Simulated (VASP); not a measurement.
# YbAl2Ge2 (P-3m1) in VASP: further runs

YbAl2Ge2 is run at these levels: PBEsol; tasks: single point.

Everything below comes from runs of VASP 6.6.1. Logs are shortened: lines on timing, memory, paths and dates and some standing lists are left out, and cuts for length are marked.

## 1. The cell of the first run

Symmetry: P-3m1, No. 164, trigonal system. Conventional cell: a = 4.179 Å, b = 4.179 Å, c = 7.069 Å, α = 90.00°, β = 90.00°, γ = 120.00°. Yb (site symmetry -3m) has 6 Ge at 3.03 Å and 6 Al at 3.55 Å within 4.0 Å. Al (site symmetry 3m) has 4 Ge at 2.53 to 2.64 Å and 3 Al at 3.05 Å within 3.3 Å. Within 3.3 Å of Ge (site symmetry 3m) lie 4 Al at 2.53 to 2.64 Å and 3 Yb at 3.03 Å.

## 2. Single point, PBEsol

Input file INCAR:

```
PREC = Accurate
ENCUT = 520
EDIFF = 1E-6
ISMEAR = -1
SIGMA = 0.1
LREAL = False
LASPH = True
NELM = 100
ALGO = Normal
ISIF = 2
LWAVE = False
LCHARG = True
GGA = PS
LELF = True
LVHAR = True
NBANDS = 37
```

Input file KPOINTS:

```
Automatic mesh
0
Gamma
  6 6 4
```

Input file POSCAR:

```
YbAl2Ge2
1.0
    4.1790000000      0.0000000000      0.0000000000
   -2.0895000000      3.6191200000      0.0000000000
    0.0000000000      0.0000000000      7.0690000000
Yb Al Ge
1 2 2
Direct
    0.0000000000      0.0000000000      0.0000000000
    0.3333333333      0.6666666667      0.6323000000
    0.6666666667      0.3333333333      0.3677000000
    0.3333333333      0.6666666667      0.2585000000
    0.6666666667      0.3333333333      0.7415000000
```

Potentials or basis: VASP PAW PBE potentials, release 64 (Yb, Al, Ge_d).

The run is started by

```
$ cat potpaw_PBE.64/Yb/POTCAR potpaw_PBE.64/Al/POTCAR potpaw_PBE.64/Ge_d/POTCAR > POTCAR
$ mpirun -np 1 vasp_std > vasp.out
```

OUTCAR:

```text
PREC = Accurate
   ENCUT = 520
   EDIFF = 1E-6
   ISMEAR = -1
   LREAL = False
   LASPH = True
   NELM = 100
   ISIF = 2
   GGA = PS

 ion  position               nearest neighbor table
   1  0.000  0.000  0.000-   4 3.03   5 3.03   5 3.03   4 3.03   5 3.03   4 3.03   2 3.55   3 3.55
                             3 3.55   2 3.55   2 3.55   3 3.55
   2  0.333  0.667  0.632-   5 2.53   5 2.53   5 2.53   4 2.64   3 3.05   3 3.05   3 3.05   1 3.55
                             1 3.55   1 3.55
   3  0.667  0.333  0.368-   4 2.53   4 2.53   4 2.53   5 2.64   2 3.05   2 3.05   2 3.05   1 3.55
                             1 3.55   1 3.55
   4  0.333  0.667  0.258-   3 2.53   3 2.53   3 2.53   2 2.64   1 3.03   1 3.03   1 3.03
   5  0.667  0.333  0.742-   2 2.53   2 2.53   2 2.53   3 2.64   1 3.03   1 3.03   1 3.03

  LATTYP: Found a hexagonal cell.
 ALAT       =     4.1790000000
 C/A-ratio  =     1.6915530031

  Lattice vectors:

 A1 = (   4.1790000000,   0.0000000000,   0.0000000000)
 A2 = (  -2.0895000000,   3.6191200000,   0.0000000000)
 A3 = (   0.0000000000,   0.0000000000,   7.0690000000)

Analysis of symmetry for initial positions (statically):
=====================================================================
 Subroutine PRICEL returns:
 Original cell was already a primitive cell.

 Routine SETGRP: Setting up the symmetry group for a
 hexagonal supercell.

 Subroutine GETGRP returns: Found 12 space group operations
 (whereof 12 operations were pure point group operations)
 out of a pool of 24 trial point group operations.

The static configuration has the point symmetry D_3d.

Analysis of symmetry for dynamics (positions and initial velocities):
=====================================================================
 Subroutine PRICEL returns:
 Original cell was already a primitive cell.

 Routine SETGRP: Setting up the symmetry group for a
 hexagonal supercell.

 Subroutine GETGRP returns: Found 12 space group operations
 (whereof 12 operations were pure point group operations)
 out of a pool of 24 trial point group operations.

The dynamic configuration has the point symmetry D_3d.

 Subroutine INISYM returns: Found 12 space group operations
 (whereof 12 operations are pure point group operations),
 and found     1 'primitive' translations

----------------------------------------------------------------------------------------

                                     Primitive cell

  volume of cell :     106.9137

  direct lattice vectors                    reciprocal lattice vectors
     4.179000000  0.000000000  0.000000000     0.239291697  0.138155132  0.000000000
    -2.089500000  3.619120000  0.000000000     0.000000000  0.276310263  0.000000000
     0.000000000  0.000000000  7.069000000     0.000000000  0.000000000  0.141462725

  length of vectors
     4.179000000  4.178999859  7.069000000     0.276310254  0.276310263  0.141462725

  position of ions in fractional coordinates (direct lattice)
     0.000000000  0.000000000  0.000000000
     0.333333333  0.666666667  0.632300000
     0.666666667  0.333333333  0.367700000
     0.333333333  0.666666667  0.258500000
     0.666666667  0.333333333  0.741500000

  ion indices of the primitive-cell ions
   primitive index   ion index
                 1           1
                 2           2
                 3           3
                 4           4
                 5           5

----------------------------------------------------------------------------------------

 KPOINTS: Automatic mesh

Automatic generation of k-mesh.
 Grid dimensions read from file:
 generate k-points for:    6    6    4

 Generating k-lattice:

  Cartesian coordinates                     Fractional coordinates (reciprocal lattice)
     0.039881949  0.023025855  0.000000000     0.166666667  0.000000000  0.000000000
     0.000000000  0.046051711  0.000000000     0.000000000  0.166666667  0.000000000
     0.000000000  0.000000000  0.035365681     0.000000000  0.000000000  0.250000000

  Length of vectors
     0.046051709  0.046051711  0.035365681

  Shift w.r.t. Gamma in fractional coordinates (k-lattice)
     0.000000000  0.000000000  0.000000000

 Subroutine IBZKPT returns following result:
 ===========================================

 Found     24 irreducible k-points:

 Following reciprocal coordinates:
            Coordinates               Weight
  0.000000  0.000000  0.000000      1.000000
  0.166667  0.000000  0.000000      6.000000
  0.333333  0.000000  0.000000      6.000000
  0.500000  0.000000  0.000000      3.000000
  0.166667  0.166667  0.000000      6.000000
  0.333333  0.166667  0.000000     12.000000
[... 16 lines left out ...]
  0.333333  0.166667  0.500000     12.000000
  0.333333  0.333333  0.500000      2.000000
   k-points           NKPTS =     24   k-points in BZ     NKDIM =     24   number of bands    NBANDS=     37
   number of dos      NEDOS =    301   number of ions     NIONS =      5
   total plane-waves  NPLWV =  55296
   dimension x,y,z NGX =    32 NGY =   32 NGZ =   54
   dimension x,y,z NGXF=    64 NGYF=   64 NGZF=  108
   ions per type =               1   2   2
   NGX,Y,Z   is equivalent  to a cutoff of  12.73, 12.73, 12.70 a.u.
   NGXF,Y,Z  is equivalent  to a cutoff of  25.46, 25.46, 25.40 a.u.
 SYSTEM =  unknown system
   PREC   = accura    normal or accurate (medium, high low for compatibility)
   ISTART =      0    job   : 0-new  1-cont  2-samecut
   ICHARG =      2    charge: 1-file 2-atom 10-const
   ISPIN  =      1    spin polarized calculation?
   LNONCOLLINEAR =      F non collinear calculations
   LSORBIT =      F    spin-orbit coupling
   LASPH  =      T    aspherical Exc in radial PAW
   ENCUT  =  520.0 eV  38.22 Ry    6.18 a.u.   7.77  7.77 13.14*2*pi/ulx,y,z
   NELM   =    100;   NELMIN=  2; NELMDL= -5     # of ELM steps
   EDIFF  = 0.1E-05   stopping-criterion for ELM
   LREAL  =      F    real-space projection
   EDIFFG = 0.1E-04   stopping-criterion for IOM
   NSW    =      0    number of steps for IOM
   IBRION =     -1    ionic relax: 0-MD 1-quasi-New 2-CG
   NFREE  =      0    steps in history (QN), initial steepest desc. (CG)
   ISIF   =      2    stress and relaxation
   ISYM   =      2    0-nonsym 1-usesym 2-fastsym
   POTIM  = 0.5000    time-step for ionic-motion
   TEBEG  =    0.0;   TEEND  =   0.0 temperature during run
   PSTRESS=    0.0 pullay stress
   NELECT =      58.0000    total number of electrons
   NUPDOWN=      -1.0000    fix difference up-down
   EMIN   =  10.00;   EMAX   =-10.00  energy-range for DOS
   EFERMI =   0.00;   METHOD = LEGACY
   ISMEAR =    -1;   SIGMA  =   0.10  broadening in eV -4-tet -1-fermi 0-gaus
   EFERMI_NEDOS =   21; number of points for ismear=-14 and -15
   IALGO  =     38    algorithm
   IMIX   =      4    mixing-type and parameters
     AMIX     =   0.40;   BMIX     =  1.00
     AMIX_MAG =   1.60;   BMIX_MAG =  1.00
  volume/ion in A,a.u.               =      21.38       144.30
  Fermi-wavevector in a.u.,A,eV,Ry     =   1.335180  2.523124 24.255171  1.782705
  Thomas-Fermi vector in A             =   2.463904
   LORBIT       =      0    0 simple, 1 ext, 2 COOP (PROOUT), +10 PAW based schemes
   GGA     = PS    functional components
   LHFCALC =     F    Hartree Fock is set to
   AEXX    =    0.0000 exact exchange contribution
   IVDW    =     0    specifies the selected vdW correction
   LEPSILON=     F    determine dielectric tensor
   LRPA    =     F    only Hartree local field effects (RPA)
 non-spin polarized calculation
  energy-cutoff  :      520.00
  volume of cell :      106.91
 maximum number of plane-waves:      2916
 NGX is ok and might be reduce to    32
   NGX = 15   NGY = 15   NGZ = 27

 number of electron      58.0000021 magnetization

 Free energy of the ion-electron system (eV)
  ---------------------------------------------------
  ext. energy  EPLUGINS =         0.00000000
  ---------------------------------------------------
  free energy    TOTEN  =       -24.10713210 eV

  energy without entropy =      -23.99173731  energy(sigma->0) =      -24.04943470

 E-fermi :   5.0608     XC(G=0): -10.3235

 val. band max:        5.0385047460   @ k =   0.0000   0.0000   0.2500
 cond. band min:       5.0675711475   @ k =   0.3333   0.0000   0.2500
 fundamental gap:      0.0290664015
 Fermi energy:         5.0607826332

 k-point     1 :       0.0000    0.0000    0.0000
  band No.  band energies     occupation
      1     -46.6160      2.00000
      2     -19.0728      2.00000
      3     -19.0728      2.00000
      4     -19.0189      2.00000
      5     -18.9918      2.00000
      6     -18.9918      2.00000
[... 29 lines left out ...]
     36       7.7904      0.00000
     37       7.8776      0.00000

 k-point     2 :       0.1667    0.0000    0.0000
  band No.  band energies     occupation
      1     -46.6155      2.00000
      2     -19.0744      2.00000
      3     -19.0711      2.00000
      4     -19.0489      2.00000
      5     -18.9907      2.00000
      6     -18.9857      2.00000
[... 29 lines left out ...]
     36       8.2606      0.00000
     37       9.1092      0.00000

 k-point     3 :       0.3333    0.0000    0.0000
  band No.  band energies     occupation
      1     -46.6146      2.00000
      2     -19.0930      2.00000
      3     -19.0782      2.00000
      4     -19.0468      2.00000
      5     -18.9883      2.00000
      6     -18.9835      2.00000
[... 29 lines left out ...]
     36       9.8086      0.00000
     37      10.3948      0.00000

 k-point     4 :       0.5000    0.0000    0.0000
  band No.  band energies     occupation
      1     -46.6141      2.00000
      2     -19.1061      2.00000
      3     -19.0803      2.00000
      4     -19.0262      2.00000
      5     -18.9926      2.00000
      6     -18.9871      2.00000
[... 29 lines left out ...]
     36       9.7183      0.00000
     37       9.8996      0.00000
[... 683 lines left out ...]
      1     -46.6148      2.00000
      2     -19.0867      2.00000
      3     -19.0672      2.00000
      4     -19.0622      2.00000
      5     -18.9912      2.00000
      6     -18.9825      2.00000
[... 29 lines left out ...]
     36       9.2951      0.00000
     37       9.8205      0.00000

 k-point    23 :       0.3333    0.1667    0.5000
  band No.  band energies     occupation
      1     -46.6141      2.00000
      2     -19.1033      2.00000
      3     -19.0748      2.00000
      4     -19.0496      2.00000
      5     -18.9909      2.00000
      6     -18.9816      2.00000
[... 29 lines left out ...]
     36       9.9216      0.00000
     37      10.1378      0.00000

 k-point    24 :       0.3333    0.3333    0.5000
  band No.  band energies     occupation
      1     -46.6139      2.00000
      2     -19.1049      2.00000
      3     -19.0673      2.00000
      4     -19.0673      2.00000
      5     -18.9880      2.00000
      6     -18.9808      2.00000
[... 29 lines left out ...]
     36      10.0547      0.00000
     37      10.2092      0.00000

------------------------ aborting loop because EDIFF is reached ----------------------------------------

  FORCE on cell =-STRESS in cart. coord.  units (eV):
  Direction    XX          YY          ZZ          XY          YZ          ZX
  --------------------------------------------------------------------------------------
  -------------------------------------------------------------------------------------
  Total       -1.0705530     -1.0705529     -3.4647437      0.0000000      0.0000000      0.0000000
  in kB      -16.0429938    -16.0429923    -51.9216351      0.0000000      0.0000000      0.0000000
  external PRESSURE =     -28.0025404 kB  Pullay stress =       0.0000000 kB

 VOLUME and BASIS-vectors are now :
 -----------------------------------------------------------------------------
  energy-cutoff  :      520.00
  volume of cell :      106.91
      direct lattice vectors                 reciprocal lattice vectors
     4.179000000  0.000000000  0.000000000     0.239291697  0.138155132  0.000000000
    -2.089500000  3.619120000  0.000000000     0.000000000  0.276310263  0.000000000
     0.000000000  0.000000000  7.069000000     0.000000000  0.000000000  0.141462725

 POSITION                                       TOTAL-FORCE (eV/Angst)
 -----------------------------------------------------------------------------------
      0.00000      0.00000      0.00000         0.000000      0.000000      0.000000
     -0.00000      2.41275      4.46973        -0.000000      0.000000      0.018968
      2.08950      1.20637      2.59927         0.000000      0.000000     -0.018968
     -0.00000      2.41275      1.82734        -0.000000      0.000000     -0.129922
      2.08950      1.20637      5.24166         0.000000     -0.000000      0.129922
 -----------------------------------------------------------------------------------
    total drift:                                0.000000     -0.000000      0.000000

  FREE ENERGIE OF THE ION-ELECTRON SYSTEM (eV)
  ---------------------------------------------------
  free  energy   TOTEN  =       -24.1071320991 eV

  energy  without entropy=      -23.9917373076  energy(sigma->0) =      -24.04943470
```

Wall time 3.1 min (1 thread of Intel Xeon Platinum 8488C (Sapphire Rapids), shared host); peak memory 0.28 GiB.

What came out:

```yaml
Free_energy: -24.1071 eV
Pressure: -2.8 GPa
Largest_force: 0.130 eV/Å
Band_gap_on_the_k_mesh: zero (bands 29 and 30 overlap by 0.82 eV)
```

Forces in eV/Å, atoms in the order of the input:
```
Yb   0.000  0.000  0.000
Al   0.000  0.000  0.019
Al   0.000  0.000 -0.019
Ge   0.000  0.000 -0.130
Ge   0.000  0.000  0.130
```

Caveat: the PAW data sets were made with another functional, which shifts forces and pressure a little; spin-orbit coupling is left out, which moves the levels of the heavy elements. Spin polarisation is off, so any magnetic state and its effect on volume and gap are missing.

## 3. Single point, PBEsol

This run uses another cell than the first one, of 22.24 Å³/atom.

Input file INCAR:

```
PREC = Accurate
ENCUT = 520
EDIFF = 1E-7
ISMEAR = -1
SIGMA = 0.1
LREAL = False
LASPH = True
NELM = 80
ALGO = Normal
ISIF = 2
LWAVE = False
LCHARG = False
GGA = PS
NBANDS = 37
```

KPOINTS is that of step 2.

POSCAR, as its differences from that of step 2:

```diff
@@ -2,5 +2,5 @@
 1.0
-    4.1790000000      0.0000000000      0.0000000000
-   -2.0895000000      3.6191200000      0.0000000000
-    0.0000000000      0.0000000000      7.0690000000
+    4.2339931486      0.0000000000      0.0000000000
+   -2.1169965743      3.6667454616      0.0000000000
+    0.0000000000      0.0000000000      7.1620238256
 Yb Al Ge
```

Potentials or basis: VASP PAW PBE potentials, release 64 (Yb, Al, Ge_d).

The run is started by

```
$ cat potpaw_PBE.64/Yb/POTCAR potpaw_PBE.64/Al/POTCAR potpaw_PBE.64/Ge_d/POTCAR > POTCAR
$ mpirun -np 1 vasp_std > vasp.out
```

Run time: 2 min. Hardware: 1 thread of Intel Xeon Platinum 8488C (Sapphire Rapids), shared host; peak memory 0.29 GiB.

The run converged. Its results:

```
Free energy            : -24.0106 eV
Pressure               : -4.6 GPa
Largest force          : 0.004 eV/Å
Band gap on the k mesh : zero (bands 29 and 30 overlap by 0.79 eV)
```

Forces in eV/Å, atoms in the order of the input:
```
Yb   0.000  0.000  0.000
Al   0.000  0.000  0.002
Al   0.000  0.000 -0.002
Ge   0.000  0.000 -0.004
Ge   0.000  0.000  0.004
```

Stress tensor (GPa, compression positive):
```
-3.57  0.00  0.00
 0.00 -3.57  0.00
 0.00  0.00 -6.76
```

Levels at points of the mesh, in eV from the Fermi level:
| k point | band 26 | band 27 | band 28 | band 29 | band 30 | band 31 | band 32 | band 33 |
| --- | --- | --- | --- | --- | --- | --- | --- | --- |
| (0.00, 0.00, 0.00) | -0.43 | -0.13 | 0.36 | 0.36 | 0.72 | 1.18 | 1.72 | 2.02 |
| (0.50, 0.00, 0.00) | -0.47 | -0.47 | -0.47 | -0.45 | -0.43 | 1.91 | 2.24 | 3.50 |
| (0.00, 0.00, 0.50) | -0.46 | -0.43 | -0.35 | -0.35 | 0.05 | 1.57 | 1.74 | 1.74 |
| (0.50, 0.00, 0.50) | -0.47 | -0.47 | -0.40 | -0.32 | 0.19 | 0.47 | 1.26 | 1.30 |

Caveat: the cell stands under tension; the PAW data sets were made with another functional, which shifts forces and pressure a little; spin-orbit coupling is left out, which moves the levels of the heavy elements. Spin polarisation is off, so any magnetic state and its effect on volume and gap are missing.

The gap in the log of VASP goes by the Fermi energy; the results here count the filled bands.